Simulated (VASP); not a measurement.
Write the native input for VASP 6.6.1 that does the following.

| Property | Result |
| --- | --- |
| Task | band structure |
| Functional | r2SCAN |
| Potentials or basis | VASP PAW PBE potentials, release 64 (La, P) |
| Cutoff | 520 eV |
| k mesh | 6 × 6 × 6 |
| Occupations | fermi-dirac, width 0.05 eV |
| Spin | no spin polarisation |
| Further INCAR settings | ALGO = Normal; EDIFF = 1e-06; NBANDS = 15 |

The structure of LaP lies in POSCAR:

```
LaP
1.0
    0.0000000000      3.0125000000      3.0125000000
    3.0125000000      0.0000000000      3.0125000000
    3.0125000000      3.0125000000      0.0000000000
La P
1 1
Direct
    0.0000000000      0.0000000000      0.0000000000
    0.5000000000      0.5000000000      0.5000000000
```

One way to write it, as run:

INCAR

```
ALGO = Normal ; EDIFF = 1E-6
ENCUT = 520 ; ISIF = 2
ISMEAR = -1 ; LASPH = True
LCHARG = False ; LMAXMIX = 6
LMIXTAU = True ; LREAL = False
LWAVE = False ; METAGGA = R2SCAN
NBANDS = 15 ; NELM = 60
PREC = Accurate ; SIGMA = 0.05
```

KPOINTS

```
k-points
0
Gamma
  6 6 6
```

KPOINTS_OPT

```
path GXWKGLUWLK,UX
20
line-mode
reciprocal
 0.0000000000  0.0000000000  0.0000000000  G
 0.5000000000  0.0000000000  0.5000000000  X

 0.5000000000  0.0000000000  0.5000000000  X
 0.5000000000  0.2500000000  0.7500000000  W

 0.5000000000  0.2500000000  0.7500000000  W
 0.3750000000  0.3750000000  0.7500000000  K

 0.3750000000  0.3750000000  0.7500000000  K
 0.0000000000  0.0000000000  0.0000000000  G

 0.0000000000  0.0000000000  0.0000000000  G
 0.5000000000  0.5000000000  0.5000000000  L

 0.5000000000  0.5000000000  0.5000000000  L
 0.6250000000  0.2500000000  0.6250000000  U

 0.6250000000  0.2500000000  0.6250000000  U
 0.5000000000  0.2500000000  0.7500000000  W

 0.5000000000  0.2500000000  0.7500000000  W
 0.5000000000  0.5000000000  0.5000000000  L

 0.5000000000  0.5000000000  0.5000000000  L
 0.3750000000  0.3750000000  0.7500000000  K

 0.6250000000  0.2500000000  0.6250000000  U
 0.5000000000  0.0000000000  0.5000000000  X
```

Potentials or basis: VASP PAW PBE potentials, release 64 (La, P).

Run with:

```console
$ cat potpaw_PBE.64/La/POTCAR potpaw_PBE.64/P/POTCAR > POTCAR
$ mpirun -np 1 vasp_std > vasp.out
```

Results of the run:

```json
{
  "Pressure": "1.7 GPa",
  "Band gap on the k mesh": "0.05 eV, indirect (least direct gap 0.29 eV)",
  "Band gap along the path": "0.05 eV, indirect (least direct gap 0.29 eV)"
}
```

Caveat: the PAW data sets were made with another functional, which shifts forces and pressure a little; spin-orbit coupling is left out, which moves the levels of the heavy elements.

It took 4.6 min on 1 thread of AMD EPYC 9R45 (Zen 5), with other jobs on the host, peak memory 0.17 GiB.
